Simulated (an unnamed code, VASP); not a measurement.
# TaS2: VASP beside the unnamed code, part 2 of 2

One calculation is typed for both programs; each brings its own data sets. How far apart do they land? The cell is taken from a series of runs on this material, whose earlier steps may have relaxed, scaled, displaced or heated it; both programs get it as it stands.

VASP 6.6.1 and the unnamed code.

So far: Starting point; the unnamed code: relaxation of cell and atoms, PBEsol, pair 1; VASP: relaxation of cell and atoms, PBEsol, pair 1; Differences.

**5. VASP: relaxation of cell and atoms, PBEsol, pair 2**

Level of this step: PBEsol; plane waves and PAW (Ta_pv, S) (VASP).

The relaxed volume is the usual yardstick between codes: in a stiff, nearly cubic crystal its relative difference is about their pressure difference at one cell divided by the bulk modulus.

INCAR

```
SYSTEM = TaS2
PREC = Accurate
ENCUT = 500
EDIFF = 1E-07
NELM = 120
ISMEAR = 1
SIGMA = 0.2
LREAL = .FALSE.
ALGO = Normal
GGA = PS
NBANDS = 17
LASPH = .TRUE.
LORBIT = 11
LWAVE = .FALSE.
LCHARG = .FALSE.
ISIF = 3
IBRION = 2
NSW = 80
EDIFFG = -0.005
GGA_COMPAT = .FALSE.
NELMIN = 4
KPAR = 2
```

POSCAR

```
TaS2
1.0
    3.3193240000      0.0000000000      0.0000000000
   -1.6596620000      2.8746190000      0.0000000000
    0.0000000000      0.0000000000      5.9359900000
Ta S
1 2
Direct
    0.0000000000      0.0000000000      0.0000000000
    0.3333333913      0.6666667826      0.2594241230
    0.6666666087      0.3333332174      0.7405758770
```

KPOINTS

```
Automatic mesh
0
Gamma
18 18 10
0 0 0
```

PAW data sets: Ta_pv and S (PBE family, release 64).

Launch:

```console
mpirun -np 2 vasp_std
```

Numbers of over 12 decimals in the logs are rounded to 6 here.

Log:

```text
[banner, memory and clock lines left out]
running    2 mpi-ranks, on    1 nodes
[...]
[... a notice as in an earlier step ...]

 LDA part: xc-table for (Slater+PW92), standard interpolation
 POSCAR, INCAR and KPOINTS ok, starting setup
[...]
entering main loop
       N       E                     dE             d eps       ncg     rms          rms(c)
DAV:   1     0.144374570736E+03    0.14437E+03   -0.11397E+04 11228   0.119E+03
DAV:   2    -0.198548423064E+02   -0.16423E+03   -0.16152E+03 14557   0.293E+02
DAV:   3    -0.259505281388E+02   -0.60957E+01   -0.60487E+01 14659   0.548E+01
DAV:   4    -0.260184339605E+02   -0.67906E-01   -0.67844E-01 15140   0.629E+00
[...]
DAV:  13    -0.245756577972E+02    0.12199E-05   -0.14298E-05 13809   0.252E-02    0.391E-03
DAV:  14    -0.245756579037E+02   -0.10647E-06   -0.10630E-06 14385   0.726E-03    0.273E-03
DAV:  15    -0.245756578764E+02    0.27306E-07   -0.93433E-08  9782   0.240E-03
   1 F= -.24575658E+02 E0= -.24575200E+02  d E =-.245757E+02
[... from here on, the cycles between the ionic steps are left out ...]
   2 F= -.24575629E+02 E0= -.24575174E+02  d E =0.284695E-04
   3 F= -.24575678E+02 E0= -.24575221E+02  d E =-.205402E-04
   4 F= -.24575678E+02 E0= -.24575221E+02  d E =-.205762E-04
   5 F= -.24575685E+02 E0= -.24575229E+02  d E =-.668490E-05
 trial-energy change:   -0.000007  1 .order   -0.000007   -0.000011   -0.000002
 step:   1.0565(harm=  1.0565)  dis= 0.00019  next Energy=   -24.575685 (dE=-0.689E-05)
 reached required accuracy - stopping structural energy minimisation
```

Parts of OUTCAR (step 5):

```text
  Total       -0.0031584     -0.0031584      0.0013895      0.0000000      0.0000000     -0.0000000
  in kB       -0.0893180     -0.0893180      0.0392928      0.0000000      0.0000000     -0.0000000
  external PRESSURE =      -0.0464477 kB  Pullay stress =       0.0000000 kB

 POSITION                                       TOTAL-FORCE (eV/Angst)
 -----------------------------------------------------------------------------------
      0.00000      0.00000      0.00000         0.000000      0.000000      0.000000
      0.00000      1.91610      1.54140        -0.000000      0.000000      0.000165
      1.65939      0.95805      4.39817         0.000000     -0.000000     -0.000165
 -----------------------------------------------------------------------------------
    total drift:                               -0.000000     -0.000000     -0.000000

  FREE ENERGIE OF THE ION-ELECTRON SYSTEM (eV)
  ---------------------------------------------------
  free  energy   TOTEN  =       -24.5756851375 eV

  energy  without entropy=      -24.5743175667  energy(sigma->0) =      -24.57522928

[... 2 parts as in an earlier step ...]

[... 2 further parts left out ...]
[key lines of the parts left out:]
E-fermi :   5.5775
```

**6. The unnamed code: relaxation of cell and atoms, PBEsol, pair 2**

The same cell, functional, mesh and smearing now go to the unnamed code, which takes its cutoff from its data sets.

The cell is taken from a series of runs on this material, whose earlier steps may have relaxed, scaled, displaced or heated it; both programs get it as it stands.

input.yaml

```yaml
crystal:
  lattice:
    - [3.3193238797, 0.0, 0.0]
    - [-1.6596619399, 2.8746188032, 0.0]
    - [0.0, 0.0, 5.9359898744]
  atoms:
    - { symbol: Ta, position: [0.0, 0.0, 0.0] }
    - { symbol: S, position: [0.3333333333, 0.6666666667, 0.2594240829] }
    - { symbol: S, position: [0.6666666667, 0.3333333333, 0.7405759171] }
kpoints:
  mp_grid: { grid: [18, 18, 10] }
hamiltonian:
  xc: pbesol
scf:
  occupations: { method: methfessel_paxton, width: 0.2 }
output:
  forces: true
  stress: true
  eigenvalues: true
relax:
  adjacent_minimum: "off"
  f_tol: 0.001
  max_steps: 60
  cell: { stress_tol: 0.01 }
```

Launch:

```console
dft run input.yaml --threads 8 --pin off --max-ram 14336MiB --backend cpu --events-out ev --progress --plain --runs-dir out
```

Log:

```text
[...]
Crystal: 3 atoms, lattice volume = 56.640 Å³
Basis set: ecut = 420 eV, 1123 PW (Γ), exchange–correlation on 48×48×80 points (8 copies of the dense FFT grid, shifted against one another)
Bands: 17, of which v1, the nominal top of the filled ones, is band 13 counted from 1 (12 counted from 0)
Symmetry: 12 space group operations
[...]
k-points: 330 of 3240
[...]
--- Relaxed structure (3 steps of the walk, 3 accepted, 1 SCFs on fresh bases) ---
[...]
cell:  # Å, volume = 56.6572 Å³
    - [3.318515, 2.8860586025256567e-11, 0]
    - [-1.659258, 2.873919, 1.1676847181670407e-19]
    - [0, 2.4112291535160446e-19, 5.940694]
  atoms:
    - { symbol: Ta, position: [0, 0, 0.0] }
    - { symbol: S, position: [0.333333, 0.666667, 0.259291] }
    - { symbol: S, position: [0.666667, 0.333333, 0.740709] }
[key lines of the parts left out:]
SCF converged after 7 iterations
Free energy (F): -11579.574755 eV
Fermi energy:    10.620584 eV
P = ⅓ Tr σ = 0.0043 GPa (0.043 kbar)
```

Wall time 9 s (8 threads of Intel Xeon Platinum 8259CL at 2.50GHz (Skylake/Cascade Lake), shared host); peak memory 0.69 GiB.

**7. Comparison**

What differs besides the data sets and the points named for the pairs above, as far as they apply: the data sets hold 25 valence electrons in the unnamed code (on its default PAW (the set named soft_2) files) and 23 in VASP. Total energies have different zeros and are not compared.

The two programs side by side:

```
                                         quantity  unnamed  VASP  difference
                                      volume (Å³)   56.66  56.66     +0.00 %
edge a after relaxation, in the typed setting (Å)   3.318  3.319     -0.01 %
edge c after relaxation, in the typed setting (Å)   5.941  5.940     +0.02 %
```

**8. What came out**

| Item | Value |
| --- | --- |
| difference in volume (relaxation of cell and atoms, PBEsol, pair 1) | 0.14 % |
| difference in edge c after relaxation, in the typed setting (relaxation of cell and atoms, PBEsol, pair 2) | 0.019 % |

What this shows: The difference in volume is 0.14 % (relaxation of cell and atoms, PBEsol, pair 1), within the 1.2 % picked in this series as the mark of a large difference, as far as the stopping tolerances let one tell. The data sets hold unlike numbers of valence electrons (25 in the unnamed code and 23 in VASP), so part of the differences may come from the potentials. How closely two codes agree says nothing of how well the functional describes the real material.

[Lines on the potential files, build, host, timing and source positions are cut from VASP's logs without a mark.]

[Logs are printed without paths, hosts, clocks, repeated set-up lines and the standing remarks that a program may print on its own settings, such as how far it seeks lower states.]

[Hosts, paths, dates, database ids (printed as entryN), source tags and the programs' standing remarks are cut or masked in the printed files.]

[VASP runs that did not converge can be left out without a line of their own.]
